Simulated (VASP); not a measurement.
# Ca3Mg (Pm-3m) in VASP: settings compared

Aim: see how the results for Ca3Mg move with the level of theory and the settings. Levels: PBEsol, BLYP+D3(BJ), LDA. Tasks: single point, relaxation of cell and atoms.

All numbers are computed with VASP 6.6.1; they aren't measurements. Logs are shortened: lines on timing, memory, paths and dates and some standing lists are left out, and cuts for length are marked.

## 1. The cell of the first run

The structure is cubic, space group Pm-3m (No. 221). The conventional cell has a = 5.192 Å, b = 5.192 Å, c = 5.192 Å, α = 90.00°, β = 90.00°, γ = 90.00°. Ca (site symmetry 4/mmm) has 8 Ca at 3.67 Å and 4 Mg at 3.67 Å within 4.8 Å. Mg (site symmetry m-3m) has 12 Ca at 3.67 Å within 4.8 Å.

## 2. Single point, PBEsol

Contents of INCAR:

```
PREC = Accurate
ENCUT = 520
EDIFF = 1E-6
ISMEAR = -1
SIGMA = 0.1
LREAL = F
LASPH = T
NELM = 100
ALGO = Normal
ISIF = 2
LWAVE = F
LCHARG = F
GGA = PS
NBANDS = 24
```

Contents of KPOINTS:

```
regular mesh
0
Gamma
  4 4 4
```

Contents of POSCAR:

```
Ca3Mg
1.0
    5.1921686746      0.0000000000      0.0000000000
    0.0000000000      5.1921686746      0.0000000000
    0.0000000000      0.0000000000      5.1921686746
Ca Mg
3 1
Direct
    0.5000000000      0.5000000000      0.0000000000
    0.0000000000      0.5000000000      0.5000000000
    0.5000000000      0.0000000000      0.5000000000
    0.0000000000      0.0000000000      0.0000000000
```

Potentials or basis: VASP PAW PBE potentials, release 64 (Ca_sv, Mg).

Run with:

```console
$ cat potpaw_PBE.64/Ca_sv/POTCAR potpaw_PBE.64/Mg/POTCAR > POTCAR
$ mpirun -np 1 vasp_std > vasp.out
```

OUTCAR:

```text
PREC = Accurate
   ENCUT = 520
   EDIFF = 1E-6
   ISMEAR = -1
   LREAL = F
   LASPH = T
   NELM = 100
   ISIF = 2
   GGA = PS

 ion  position               nearest neighbor table
   1  0.500  0.500  0.000-
   2  0.000  0.500  0.500-
   3  0.500  0.000  0.500-
   4  0.000  0.000  0.000-

  LATTYP: Found a simple cubic cell.
 ALAT       =     5.1921686746

  Lattice vectors:

 A1 = (   5.1921686746,   0.0000000000,   0.0000000000)
 A2 = (   0.0000000000,   5.1921686746,   0.0000000000)
 A3 = (   0.0000000000,   0.0000000000,   5.1921686746)

Analysis of symmetry for initial positions (statically):
=====================================================================
 Subroutine PRICEL returns:
 Original cell was already a primitive cell.

 Routine SETGRP: Setting up the symmetry group for a
 simple cubic supercell.

 Subroutine GETGRP returns: Found 48 space group operations
 (whereof 48 operations were pure point group operations)
 out of a pool of 48 trial point group operations.

The static configuration has the point symmetry O_h .

Analysis of symmetry for dynamics (positions and initial velocities):
=====================================================================
 Subroutine PRICEL returns:
 Original cell was already a primitive cell.

 Routine SETGRP: Setting up the symmetry group for a
 simple cubic supercell.

 Subroutine GETGRP returns: Found 48 space group operations
 (whereof 48 operations were pure point group operations)
 out of a pool of 48 trial point group operations.

The dynamic configuration has the point symmetry O_h .

 Subroutine INISYM returns: Found 48 space group operations
 (whereof 48 operations are pure point group operations),
 and found     1 'primitive' translations

----------------------------------------------------------------------------------------

                                     Primitive cell

  volume of cell :     139.9737

  direct lattice vectors                    reciprocal lattice vectors
     5.192168675  0.000000000  0.000000000     0.192597749  0.000000000  0.000000000
     0.000000000  5.192168675  0.000000000     0.000000000  0.192597749  0.000000000
     0.000000000  0.000000000  5.192168675     0.000000000  0.000000000  0.192597749

  length of vectors
     5.192168675  5.192168675  5.192168675     0.192597749  0.192597749  0.192597749

  position of ions in fractional coordinates (direct lattice)
     0.500000000  0.500000000  0.000000000
     0.000000000  0.500000000  0.500000000
     0.500000000  0.000000000  0.500000000
     0.000000000  0.000000000  0.000000000

  ion indices of the primitive-cell ions
   primitive index   ion index
                 1           1
                 2           2
                 3           3
                 4           4

----------------------------------------------------------------------------------------

 KPOINTS: regular mesh

Automatic generation of k-mesh.
 Grid dimensions read from file:
 generate k-points for:    4    4    4

 Generating k-lattice:

  Cartesian coordinates                     Fractional coordinates (reciprocal lattice)
     0.048149437  0.000000000  0.000000000     0.250000000  0.000000000  0.000000000
     0.000000000  0.048149437  0.000000000     0.000000000  0.250000000  0.000000000
     0.000000000  0.000000000  0.048149437     0.000000000  0.000000000  0.250000000

  Length of vectors
     0.048149437  0.048149437  0.048149437

  Shift w.r.t. Gamma in fractional coordinates (k-lattice)
     0.000000000  0.000000000  0.000000000

 Subroutine IBZKPT returns following result:
 ===========================================

 Found     10 irreducible k-points:

 Following reciprocal coordinates:
            Coordinates               Weight
  0.000000  0.000000  0.000000      1.000000
  0.250000  0.000000  0.000000      6.000000
  0.500000  0.000000  0.000000      3.000000
  0.250000  0.250000  0.000000     12.000000
  0.500000  0.250000  0.000000     12.000000
  0.500000  0.500000  0.000000      3.000000
  0.250000  0.250000  0.250000      8.000000
  0.500000  0.250000  0.250000     12.000000
  0.500000  0.500000  0.250000      6.000000
  0.500000  0.500000  0.500000      1.000000
   k-points           NKPTS =     10   k-points in BZ     NKDIM =     10   number of bands    NBANDS=     24
   number of dos      NEDOS =    301   number of ions     NIONS =      4
   total plane-waves  NPLWV =  64000
   dimension x,y,z NGX =    40 NGY =   40 NGZ =   40
   dimension x,y,z NGXF=    80 NGYF=   80 NGZF=   80
   ions per type =               3   1
   NGX,Y,Z   is equivalent  to a cutoff of  12.81, 12.81, 12.81 a.u.
   NGXF,Y,Z  is equivalent  to a cutoff of  25.61, 25.61, 25.61 a.u.
 SYSTEM =  unknown system
   PREC   = accura    normal or accurate (medium, high low for compatibility)
   ISTART =      0    job   : 0-new  1-cont  2-samecut
   ICHARG =      2    charge: 1-file 2-atom 10-const
   ISPIN  =      1    spin polarized calculation?
   LNONCOLLINEAR =      F non collinear calculations
   LSORBIT =      F    spin-orbit coupling
   LASPH  =      T    aspherical Exc in radial PAW
   ENCUT  =  520.0 eV  38.22 Ry    6.18 a.u.   9.65  9.65  9.65*2*pi/ulx,y,z
   NELM   =    100;   NELMIN=  2; NELMDL= -5     # of ELM steps
   EDIFF  = 0.1E-05   stopping-criterion for ELM
   LREAL  =      F    real-space projection
   EDIFFG = 0.1E-04   stopping-criterion for IOM
   NSW    =      0    number of steps for IOM
   IBRION =     -1    ionic relax: 0-MD 1-quasi-New 2-CG
   NFREE  =      0    steps in history (QN), initial steepest desc. (CG)
   ISIF   =      2    stress and relaxation
   ISYM   =      2    0-nonsym 1-usesym 2-fastsym
   POTIM  = 0.5000    time-step for ionic-motion
   TEBEG  =    0.0;   TEEND  =   0.0 temperature during run
   PSTRESS=    0.0 pullay stress
   NELECT =      32.0000    total number of electrons
   NUPDOWN=      -1.0000    fix difference up-down
   EMIN   =  10.00;   EMAX   =-10.00  energy-range for DOS
   EFERMI =   0.00;   METHOD = LEGACY
   ISMEAR =    -1;   SIGMA  =   0.10  broadening in eV -4-tet -1-fermi 0-gaus
   EFERMI_NEDOS =   21; number of points for ismear=-14 and -15
   IALGO  =     38    algorithm
   IMIX   =      4    mixing-type and parameters
     AMIX     =   0.40;   BMIX     =  1.00
     AMIX_MAG =   1.60;   BMIX_MAG =  1.00
  volume/ion in A,a.u.               =      34.99       236.15
  Fermi-wavevector in a.u.,A,eV,Ry     =   1.001020  1.891653 13.633592  1.002041
  Thomas-Fermi vector in A             =   2.133415
   LORBIT       =      0    0 simple, 1 ext, 2 COOP (PROOUT), +10 PAW based schemes
   GGA     = PS    functional components
   LHFCALC =     F    Hartree Fock is set to
   AEXX    =    0.0000 exact exchange contribution
   IVDW    =     0    specifies the selected vdW correction
   LEPSILON=     F    determine dielectric tensor
   LRPA    =     F    only Hartree local field effects (RPA)
 non-spin polarized calculation
  energy-cutoff  :      520.00
  volume of cell :      139.97
 maximum number of plane-waves:      3840
 NGX is ok and might be reduce to    40
   NGX = 19   NGY = 19   NGZ = 19

 number of electron      32.0000015 magnetization

 Free energy of the ion-electron system (eV)
  ---------------------------------------------------
  ext. energy  EPLUGINS =         0.00000000
  ---------------------------------------------------
  free energy    TOTEN  =        -8.30383251 eV

  energy without entropy =       -8.17016318  energy(sigma->0) =       -8.23699784

 E-fermi :   2.1944     XC(G=0):  -8.1509

 val. band max:        2.1936015284   @ k =   0.5000   0.5000   0.2500
 cond. band min:       2.2121185482   @ k =   0.2500   0.2500   0.0000
 fundamental gap:      0.0185170198
 Fermi energy:         2.1944372029

 k-point     1 :       0.0000    0.0000    0.0000
  band No.  band energies     occupation
      1     -39.3969      2.00000
      2     -39.3647      2.00000
      3     -39.3647      2.00000
      4     -20.5562      2.00000
      5     -20.5562      2.00000
      6     -20.5562      2.00000
[... 16 lines left out ...]
     23       5.3628      0.00000
     24       5.3628      0.00000

 k-point     2 :       0.2500    0.0000    0.0000
  band No.  band energies     occupation
      1     -39.3928      2.00000
      2     -39.3688      2.00000
      3     -39.3647      2.00000
      4     -20.5418      2.00000
      5     -20.5418      2.00000
      6     -20.5324      2.00000
[... 16 lines left out ...]
     23       5.0459      0.00000
     24       5.4519      0.00000

 k-point     3 :       0.5000    0.0000    0.0000
  band No.  band energies     occupation
      1     -39.3861      2.00000
      2     -39.3754      2.00000
      3     -39.3646      2.00000
      4     -20.5223      2.00000
      5     -20.5223      2.00000
      6     -20.4796      2.00000
[... 16 lines left out ...]
     23       4.6195      0.00000
     24       4.6628      0.00000

 k-point     4 :       0.2500    0.2500    0.0000
  band No.  band energies     occupation
      1     -39.3891      2.00000
      2     -39.3700      2.00000
      3     -39.3670      2.00000
      4     -20.5500      2.00000
      5     -20.5263      2.00000
      6     -20.5000      2.00000
[... 16 lines left out ...]
     23       4.7122      0.00000
     24       5.4063      0.00000

 k-point     5 :       0.5000    0.2500    0.0000
  band No.  band energies     occupation
      1     -39.3830      2.00000
      2     -39.3754      2.00000
      3     -39.3678      2.00000
      4     -20.5323      2.00000
      5     -20.5187      2.00000
      6     -20.5040      2.00000
[... 16 lines left out ...]
     23       4.6535      0.00000
     24       4.6670      0.00000

 k-point     6 :       0.5000    0.5000    0.0000
  band No.  band energies     occupation
      1     -39.3753      2.00000
      2     -39.3753      2.00000
      3     -39.3753      2.00000
      4     -20.5406      2.00000
      5     -20.5405      2.00000
      6     -20.4634      2.00000
[... 16 lines left out ...]
     23       4.5104      0.00000
     24       4.9721      0.00000

 k-point     7 :       0.2500    0.2500    0.2500
  band No.  band energies     occupation
      1     -39.3861      2.00000
      2     -39.3700      2.00000
      3     -39.3700      2.00000
      4     -20.5700      2.00000
      5     -20.5068      2.00000
      6     -20.5068      2.00000
[... 16 lines left out ...]
     23       4.8424      0.00000
     24       5.4469      0.00000

 k-point     8 :       0.5000    0.2500    0.2500
  band No.  band energies     occupation
      1     -39.3807      2.00000
      2     -39.3753      2.00000
      3     -39.3700      2.00000
      4     -20.5699      2.00000
      5     -20.5215      2.00000
      6     -20.5133      2.00000
[... 16 lines left out ...]
     23       4.8489      0.00000
     24       5.1345      0.00000

 k-point     9 :       0.5000    0.5000    0.2500
  band No.  band energies     occupation
      1     -39.3753      2.00000
      2     -39.3753      2.00000
      3     -39.3753      2.00000
      4     -20.5876      2.00000
      5     -20.5404      2.00000
      6     -20.5170      2.00000
[... 16 lines left out ...]
     23       4.8272      0.00000
     24       4.9167      0.00000

 k-point    10 :       0.5000    0.5000    0.5000
  band No.  band energies     occupation
      1     -39.3753      2.00000
      2     -39.3753      2.00000
      3     -39.3753      2.00000
      4     -20.6172      2.00000
      5     -20.5401      2.00000
      6     -20.5401      2.00000
[... 16 lines left out ...]
     23       4.5936      0.00000
     24       5.1373      0.00000

------------------------ aborting loop because EDIFF is reached ----------------------------------------

  FORCE on cell =-STRESS in cart. coord.  units (eV):
  Direction    XX          YY          ZZ          XY          YZ          ZX
  --------------------------------------------------------------------------------------
  -------------------------------------------------------------------------------------
  Total        0.0395738      0.0395738      0.0395738      0.0000000      0.0000000      0.0000000
  in kB        0.4529731      0.4529731      0.4529731      0.0000000      0.0000000      0.0000000
  external PRESSURE =       0.4529731 kB  Pullay stress =       0.0000000 kB

 VOLUME and BASIS-vectors are now :
 -----------------------------------------------------------------------------
  energy-cutoff  :      520.00
  volume of cell :      139.97
      direct lattice vectors                 reciprocal lattice vectors
     5.192168675  0.000000000  0.000000000     0.192597749  0.000000000  0.000000000
     0.000000000  5.192168675  0.000000000     0.000000000  0.192597749  0.000000000
     0.000000000  0.000000000  5.192168675     0.000000000  0.000000000  0.192597749

 POSITION                                       TOTAL-FORCE (eV/Angst)
 -----------------------------------------------------------------------------------
      2.59608      2.59608      0.00000         0.000000      0.000000      0.000000
      0.00000      2.59608      2.59608         0.000000      0.000000      0.000000
      2.59608      0.00000      2.59608         0.000000      0.000000      0.000000
      0.00000      0.00000      0.00000         0.000000      0.000000      0.000000
 -----------------------------------------------------------------------------------
    total drift:                               -0.000000     -0.000000     -0.000000

  FREE ENERGIE OF THE ION-ELECTRON SYSTEM (eV)
  ---------------------------------------------------
  free  energy   TOTEN  =        -8.3038325059 eV

  energy  without entropy=       -8.1701631809  energy(sigma->0) =       -8.23699784
```

It took 21 s on 1 thread of Intel Xeon 6975P-C (Granite Rapids), shared host; peak memory 0.24 GiB.

What came out:

* Free energy: -8.3038 eV
* Pressure: 0.0 GPa
* Band gap on the k mesh: zero (bands 16 and 17 overlap by 0.82 eV)

Levels at points of the mesh, in eV from the Fermi level:
| k point | band 12 | band 13 | band 14 | band 15 | band 16 | band 17 | band 18 | band 19 | band 20 | band 21 |
| --- | --- | --- | --- | --- | --- | --- | --- | --- | --- | --- |
| (0.00, 0.00, 0.00) | -22.57 | -4.67 | -1.06 | 0.05 | 0.05 | 0.88 | 0.88 | 0.88 | 0.90 | 0.90 |
| (0.50, 0.00, 0.00) | -22.59 | -3.41 | -2.92 | -0.08 | 0.38 | 0.38 | 0.96 | 1.32 | 1.37 | 1.37 |
| (0.50, 0.50, 0.00) | -22.58 | -2.52 | -1.75 | -1.75 | -1.27 | 0.49 | 1.06 | 1.47 | 1.47 | 1.76 |
| (0.50, 0.50, 0.50) | -22.58 | -2.28 | -0.66 | -0.66 | -0.66 | -0.41 | -0.41 | -0.41 | 0.09 | 2.40 |

Caveat: the PAW data sets were made with another functional, which shifts forces and pressure a little.

(Continued in part 2 of 2.)

The gap in the log of VASP goes by the Fermi energy; the results here count the filled bands.